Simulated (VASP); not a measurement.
# CeZn2Ni in VASP: convergence with k mesh

Input of the first run (k mesh 2 × 2 × 2); the others differ in this setting and in those tied to it:

File INCAR:

```
SYSTEM = CeZn2Ni
PREC = Accurate
ENCUT = 520
EDIFF = 1E-6
ISMEAR = 1
SIGMA = 0.1
LREAL = .FALSE.
LASPH = .TRUE.
NELM = 120
ALGO = Normal
ISIF = 2
LWAVE = .FALSE.
LCHARG = .FALSE.
ISPIN = 2
MAGMOM = 1 0 0 1
LORBIT = 11
LMAXMIX = 6
GGA = PE
```

KPOINTS

```
regular mesh
0
G
  2 2 2
  0 0 0
```

Contents of POSCAR:

```
CeZn2Ni
1.0
    3.8643900000      0.0000000000      0.0000000000
    0.0000000000      3.8643900000      0.0000000000
    0.0000000000      0.0000000000      4.9192680000
Ce Zn Ni
1 2 1
Direct
    0.0000000000      0.0000000000      0.0000000000
    0.0000000000      0.5000000000      0.5000000000
    0.5000000000      0.0000000000      0.5000000000
    0.5000000000      0.5000000000      0.0000000000
```

Potentials or basis: VASP PAW PBE potentials, release 64 (Ce, Zn, Ni).

Launch:

```bash
$ cat potpaw_PBE.64/Ce/POTCAR potpaw_PBE.64/Zn/POTCAR potpaw_PBE.64/Ni/POTCAR > POTCAR
$ mpirun -np 1 vasp_std > vasp.out
```

The cell comes from a database or a generator and needn't be the stable form of this composition.

Hardware: 1 thread of Intel(R) Xeon(R) 6975P-C (Granite Rapids) (shared host).

Problem. The values tried are 2 × 2 × 2, 3 × 3 × 2, 3 × 3 × 3, 4 × 4 × 3, 5 × 5 × 4, 6 × 6 × 5, 8 × 8 × 6, 10 × 10 × 8, 11 × 11 × 9, loosest first. From which on does the pressure stay within 0.1 GPa of the tightest run that finished?

Solution. From 8 × 8 × 6 on.

```tsv
k mesh	energy less the tightest run, at zero smearing (meV/atom)	pressure (GPa)	largest site moment (μB)	SCF cycles	CPU time (s)	peak memory (GiB)
2 × 2 × 2	-169.31	0.00	0.49	20	46	0.23
3 × 3 × 2	-4.19	-0.07	0.00	69	150	0.24
3 × 3 × 3	-49.89	-0.05	0.10	26	57	0.23
4 × 4 × 3	-17.31	0.63	0.60	25	70	0.24
5 × 5 × 4	-4.74	0.55	0.00	28	120	0.26
6 × 6 × 5	-1.50	0.43	0.00	25	170	0.29
8 × 8 × 6	0.58	0.64	0.27	24	330	0.38
10 × 10 × 8	-0.11	0.52	0.20	24	510	0.51
11 × 11 × 9	0.00	0.60	0.27	24	570	0.51
```

Against the tightest run, the energy stays within 1 meV/atom from 8 × 8 × 6 on. Not settled before the last step: the largest site moment (to 0.02 μB). Meshes of other sizes hit other points, so gaps and Fermi surfaces needn't settle smoothly. The tightest run that finished is the yardstick and may itself not be fully converged.

Caveat, for the tightest run too: the magnetic or orbital state may not be the lowest; spin-orbit coupling is left out, which moves the levels of the heavy elements; without U or exact exchange the f levels are misplaced, which can close gaps and shift moments and volumes. The state reached can hang on the start; a lower one may exist.
